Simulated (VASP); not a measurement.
# EuRh2 (Fd-3m) in VASP: single point with r2SCAN

Aim: the single point of EuRh2 with r2SCAN.

All numbers are computed with VASP 6.6.1; they aren't measurements. Logs are shortened: lines on timing, memory, paths and dates and some standing lists are left out, and cuts for length are marked.

### Step 1. The cell of the first run

It takes space group Fd-3m (No. 227, cubic). Conventional cell: a = 7.522 Å, b = 7.522 Å, c = 7.522 Å, α = 90.00°, β = 90.00°, γ = 90.00°. Within 3.5 Å of Rh (site symmetry -3m) lie 6 Rh at 2.66 Å and 6 Eu at 3.12 Å. Within 4.1 Å of Eu (site symmetry -43m) lie 12 Rh at 3.12 Å and 4 Eu at 3.26 Å.

### Step 2. Single point, r2SCAN, collinear spin, ferromagnetic start

Contents of POSCAR:

```
EuRh2
1.0
    0.0000000000      3.7610000000      3.7610000000
    3.7610000000      0.0000000000      3.7610000000
    3.7610000000      3.7610000000      0.0000000000
Rh Eu
4 2
Direct
    0.1250000000      0.1250000000      0.1250000000
    0.6250000000      0.1250000000      0.1250000000
    0.1250000000      0.1250000000      0.6250000000
    0.1250000000      0.6250000000      0.1250000000
    0.5000000000      0.5000000000      0.5000000000
    0.7500000000      0.7500000000      0.7500000000
```

Contents of INCAR.step1:

```
SYSTEM = EuRh2
ALGO = Normal ; EDIFF = 1E-4
ENCUT = 520 ; GGA = PE
ISMEAR = -1 ; ISPIN = 2
LASPH = .TRUE. ; LCHARG = .FALSE.
LMAXMIX = 6 ; LREAL = .FALSE.
LWAVE = .TRUE. ; MAGMOM = 1 1 1 1 7 7
NBANDS = 60 ; NELM = 150
PREC = Accurate ; SIGMA = 0.05
```

Contents of INCAR.step2:

```
SYSTEM = EuRh2
ALGO = Normal ; EDIFF = 1E-7
ENCUT = 520 ; ISIF = 2
ISMEAR = -1 ; ISPIN = 2
ISTART = 1 ; LASPH = .TRUE.
LCHARG = .FALSE. ; LMAXMIX = 6
LMIXTAU = .TRUE. ; LORBIT = 11
LREAL = .FALSE. ; LWAVE = .FALSE.
MAGMOM = 1 1 1 1 7 7 ; METAGGA = R2SCAN
NBANDS = 60 ; NELM = 150
PREC = Accurate ; SIGMA = 0.05
```

Contents of KPOINTS:

```
k-points
0
G
  4 4 4
  0 0 0
```

Potentials or basis: VASP PAW PBE potentials, release 64 (Rh_pv, Eu).

Launch:

```console
> cat potpaw_PBE.64/Rh_pv/POTCAR potpaw_PBE.64/Eu/POTCAR > POTCAR
> cp INCAR.step1 INCAR
> mpirun -np 1 vasp_std > vasp.out
> cp INCAR.step2 INCAR
> mpirun -np 1 vasp_std > vasp.out
```

OUTCAR:

```text
SYSTEM = EuRh2
   EDIFF = 1E-7
   ENCUT = 520
   ISIF = 2
   ISMEAR = -1
   ISPIN = 2
   ISTART = 1
   LASPH = .TRUE.
   LORBIT = 11
   LREAL = .FALSE.
   METAGGA = R2SCAN
   NELM = 150
   PREC = Accurate

 ion  position               nearest neighbor table
   1  0.125  0.125  0.125-   2 2.66   3 2.66   4 2.66   3 2.66   4 2.66   2 2.66   6 3.12   5 3.12
                             6 3.12   5 3.12   6 3.12   5 3.12
   2  0.625  0.125  0.125-   1 2.66   3 2.66   4 2.66   1 2.66   3 2.66   4 2.66   5 3.12   6 3.12
                             5 3.12   6 3.12   6 3.12   5 3.12
   3  0.125  0.125  0.625-   1 2.66   1 2.66   2 2.66   4 2.66   4 2.66   2 2.66   6 3.12   5 3.12
                             6 3.12   5 3.12   6 3.12   5 3.12
   4  0.125  0.625  0.125-   1 2.66   3 2.66   1 2.66   2 2.66   3 2.66   2 2.66   6 3.12   5 3.12
                             6 3.12   5 3.12   6 3.12   5 3.12
   5  0.500  0.500  0.500-   1 3.12   3 3.12   4 3.12   1 3.12   2 3.12   3 3.12   1 3.12   2 3.12
                             4 3.12   2 3.12   3 3.12   4 3.12   6 3.26   6 3.26   6 3.26   6 3.26
   6  0.750  0.750  0.750-   1 3.12   2 3.12   4 3.12   1 3.12   2 3.12   3 3.12   1 3.12   3 3.12
                             4 3.12   2 3.12   3 3.12   4 3.12   5 3.26   5 3.26   5 3.26   5 3.26

  LATTYP: Found a face centered cubic cell.
 ALAT       =     7.5220000000

  Lattice vectors:

 A1 = (   0.0000000000,   3.7610000000,   3.7610000000)
 A2 = (   3.7610000000,   0.0000000000,   3.7610000000)
 A3 = (   3.7610000000,   3.7610000000,   0.0000000000)

Analysis of symmetry for initial positions (statically):
=====================================================================
 Subroutine PRICEL returns:
 Original cell was already a primitive cell.

 Routine SETGRP: Setting up the symmetry group for a
 face centered cubic supercell.

 Subroutine GETGRP returns: Found 48 space group operations
 (whereof 24 operations were pure point group operations)
 out of a pool of 48 trial point group operations.

The static configuration has the point symmetry T_d .
 The point group associated with its full space group is O_h .

Analysis of symmetry for dynamics (positions and initial velocities):
=====================================================================
 Subroutine PRICEL returns:
 Original cell was already a primitive cell.

 Routine SETGRP: Setting up the symmetry group for a
 face centered cubic supercell.

 Subroutine GETGRP returns: Found 48 space group operations
 (whereof 24 operations were pure point group operations)
 out of a pool of 48 trial point group operations.

The dynamic configuration has the point symmetry T_d .
 The point group associated with its full space group is O_h .

Analysis of structural, dynamic, and magnetic symmetry:
=====================================================================
 Subroutine PRICEL returns:
 Original cell was already a primitive cell.

 Routine SETGRP: Setting up the symmetry group for a
 face centered cubic supercell.

 Subroutine GETGRP returns: Found 48 space group operations
 (whereof 24 operations were pure point group operations)
 out of a pool of 48 trial point group operations.

The overall configuration has the point symmetry T_d .
 The point group associated with its full space group is O_h .

 Subroutine INISYM returns: Found 48 space group operations
 (whereof 24 operations are pure point group operations),
 and found     1 'primitive' translations

----------------------------------------------------------------------------------------

                                     Primitive cell

  volume of cell :     106.3996

  direct lattice vectors                    reciprocal lattice vectors
     0.000000000  3.761000000  3.761000000    -0.132943366  0.132943366  0.132943366
     3.761000000  0.000000000  3.761000000     0.132943366 -0.132943366  0.132943366
     3.761000000  3.761000000  0.000000000     0.132943366  0.132943366 -0.132943366

  length of vectors
     5.318857208  5.318857208  5.318857208     0.230264665  0.230264665  0.230264665

  position of ions in fractional coordinates (direct lattice)
     0.125000000  0.125000000  0.125000000
     0.625000000  0.125000000  0.125000000
     0.125000000  0.125000000  0.625000000
     0.125000000  0.625000000  0.125000000
[... 51 lines left out ...]
   dimension x,y,z NGX =    40 NGY =   40 NGZ =   40
   dimension x,y,z NGXF=    80 NGYF=   80 NGZF=   80
   ions per type =               4   2
   NGX,Y,Z   is equivalent  to a cutoff of  12.50, 12.50, 12.50 a.u.
   NGXF,Y,Z  is equivalent  to a cutoff of  25.00, 25.00, 25.00 a.u.
 SYSTEM =  EuRh2
   PREC   = accura    normal or accurate (medium, high low for compatibility)
   ISTART =      1    job   : 0-new  1-cont  2-samecut
   ICHARG =      0    charge: 1-file 2-atom 10-const
   ISPIN  =      2    spin polarized calculation?
   LNONCOLLINEAR =      F non collinear calculations
   LSORBIT =      F    spin-orbit coupling
   LASPH  =      T    aspherical Exc in radial PAW
   ENCUT  =  520.0 eV  38.22 Ry    6.18 a.u.   9.89  9.89  9.89*2*pi/ulx,y,z
   NELM   =    150;   NELMIN=  2; NELMDL=  0     # of ELM steps
   EDIFF  = 0.1E-06   stopping-criterion for ELM
   LREAL  =      F    real-space projection
   EDIFFG = 0.1E-05   stopping-criterion for IOM
   NSW    =      0    number of steps for IOM
   IBRION =     -1    ionic relax: 0-MD 1-quasi-New 2-CG
   NFREE  =      0    steps in history (QN), initial steepest desc. (CG)
   ISIF   =      2    stress and relaxation
   ISYM   =      2    0-nonsym 1-usesym 2-fastsym
   POTIM  = 0.5000    time-step for ionic-motion
   TEBEG  =    0.0;   TEEND  =   0.0 temperature during run
   PSTRESS=    0.0 pullay stress
   NELECT =      94.0000    total number of electrons
   NUPDOWN=      -1.0000    fix difference up-down
   EMIN   =  10.00;   EMAX   =-10.00  energy-range for DOS
   EFERMI =   0.00;   METHOD = LEGACY
   ISMEAR =    -1;   SIGMA  =   0.05  broadening in eV -4-tet -1-fermi 0-gaus
   EFERMI_NEDOS =   21; number of points for ismear=-14 and -15
   IALGO  =     38    algorithm
   IMIX   =      4    mixing-type and parameters
     AMIX     =   0.40;   BMIX     =  1.00
     AMIX_MAG =   1.60;   BMIX_MAG =  1.00
  volume/ion in A,a.u.               =      17.73       119.67
  Fermi-wavevector in a.u.,A,eV,Ry     =   1.570860  2.968495 33.573747  2.467601
  Thomas-Fermi vector in A             =   2.672530
   LORBIT       =     11    0 simple, 1 ext, 2 COOP (PROOUT), +10 PAW based schemes
   METAGGA = R2SCAN    functional components
   LHFCALC =     F    Hartree Fock is set to
   AEXX    =    0.0000 exact exchange contribution
   IVDW    =     0    specifies the selected vdW correction
   LEPSILON=     F    determine dielectric tensor
   LRPA    =     F    only Hartree local field effects (RPA)
 spin polarized calculation
  energy-cutoff  :      520.00
  volume of cell :      106.40
 maximum number of plane-waves:      2884
   NGX = 19   NGY = 19   NGZ = 19

 number of electron      94.0000025 magnetization      -0.2511087

 number of electron      94.0000024 magnetization       3.3638661

 Free energy of the ion-electron system (eV)
  ---------------------------------------------------
  ext. energy  EPLUGINS =         0.00000000
  ---------------------------------------------------
  free energy    TOTEN  =      -168.45219651 eV

  energy without entropy =     -168.19410393  energy(sigma->0) =     -168.32315022

 E-fermi :   7.8710     XC(G=0): -13.6273

 val. band max:        7.8700116381   @ k =   0.2500   0.2500   0.0000
 cond. band min:       7.8718420225   @ k =   0.2500   0.0000   0.0000
 fundamental gap:      0.0018303843
 Fermi energy:         7.8710082647

 spin component 1

 k-point     1 :       0.0000    0.0000    0.0000
  band No.  band energies     occupation
      1     -40.1836      1.00000
      2     -39.7750      1.00000
      3     -39.7750      1.00000
      4     -39.7750      1.00000
      5     -39.6344      1.00000
      6     -39.6344      1.00000
[... 485 lines left out ...]
     58       9.6495      0.00000
     59      10.8415      0.00000
 Fermi energy:         7.8710082647

 spin component 2

 k-point     1 :       0.0000    0.0000    0.0000
  band No.  band energies     occupation
      1     -40.2287      1.00000
      2     -39.8113      1.00000
      3     -39.8113      1.00000
      4     -39.8113      1.00000
      5     -39.6640      1.00000
      6     -39.6640      1.00000
[... 485 lines left out ...]
     58      10.4654      0.00000
     59      11.1342      0.00000
 [bands above 59 left out]

------------------------ aborting loop because EDIFF is reached ----------------------------------------

  FORCE on cell =-STRESS in cart. coord.  units (eV):
  Direction    XX          YY          ZZ          XY          YZ          ZX
  --------------------------------------------------------------------------------------
  -------------------------------------------------------------------------------------
  Total       -0.2210995     -0.2210995     -0.2210995      0.0000000      0.0000000      0.0000000
  in kB       -3.3293422     -3.3293422     -3.3293422      0.0000000      0.0000000      0.0000000
  external PRESSURE =      -3.3293422 kB  Pullay stress =       0.0000000 kB

 VOLUME and BASIS-vectors are now :
 -----------------------------------------------------------------------------
  energy-cutoff  :      520.00
  volume of cell :      106.40
      direct lattice vectors                 reciprocal lattice vectors
     0.000000000  3.761000000  3.761000000    -0.132943366  0.132943366  0.132943366
     3.761000000  0.000000000  3.761000000     0.132943366 -0.132943366  0.132943366
     3.761000000  3.761000000  0.000000000     0.132943366  0.132943366 -0.132943366

 POSITION                                       TOTAL-FORCE (eV/Angst)
 -----------------------------------------------------------------------------------
      0.94025      0.94025      0.94025        -0.000000      0.000000      0.000000
      0.94025      2.82075      2.82075        -0.000000      0.000000      0.000000
      2.82075      2.82075      0.94025        -0.000000      0.000000      0.000000
      2.82075      0.94025      2.82075        -0.000000      0.000000      0.000000
      3.76100      3.76100      3.76100        -0.000000     -0.000000     -0.000000
      5.64150      5.64150      5.64150         0.000000      0.000000      0.000000
 -----------------------------------------------------------------------------------
    total drift:                                0.000000     -0.000000      0.000000

  FREE ENERGIE OF THE ION-ELECTRON SYSTEM (eV)
  ---------------------------------------------------
  free  energy   TOTEN  =      -168.4521965061 eV

  energy  without entropy=     -168.1941039309  energy(sigma->0) =     -168.32315022

 total charge

# of ion       s       p       d       f       tot
--------------------------------------------------
    1        0.469   6.242   7.177   0.000  13.888
    2        0.469   6.242   7.177   0.000  13.888
    3        0.469   6.242   7.177   0.000  13.888
    4        0.469   6.242   7.177   0.000  13.888
    5        2.063   5.652   0.608   6.252  14.575
    6        2.063   5.652   0.608   6.252  14.575
--------------------------------------------------
tot          6.003  36.269  29.925  12.504  84.701

 magnetization (x)

# of ion       s       p       d       f       tot
--------------------------------------------------
    1       -0.000   0.003  -0.034   0.000  -0.031
    2       -0.000   0.003  -0.034   0.000  -0.031
    3       -0.000   0.003  -0.034   0.000  -0.031
    4       -0.000   0.003  -0.034   0.000  -0.031
    5       -0.001  -0.027   0.027   1.662   1.662
    6       -0.001  -0.027   0.027   1.662   1.662
--------------------------------------------------
tot         -0.002  -0.041  -0.082   3.324   3.199
```

Wall time 19 min (1 thread of Intel Xeon 6975P-C (Granite Rapids), shared host); peak memory 0.37 GiB.

What came out:

| Quantity | Value |
| --- | --- |
| Free energy | -168.4522 eV |
| Pressure | -0.3 GPa |
| Net moment | 3.36 μB per cell |
| Site moments | Rh -0.03; Eu +1.66 μB |
| Valence electrons inside the program's atomic spheres | Rh 13.89; Eu 14.57 |

Caveat: the k points lie up to 0.36 Å⁻¹ apart; the PAW data sets were made with another functional, which shifts forces and pressure a little; spin-orbit coupling is left out, which moves the levels of the heavy elements; semilocal functionals describe open f shells poorly, which spoils levels, moments and volumes. The state reached can hang on the start; a lower one may exist.
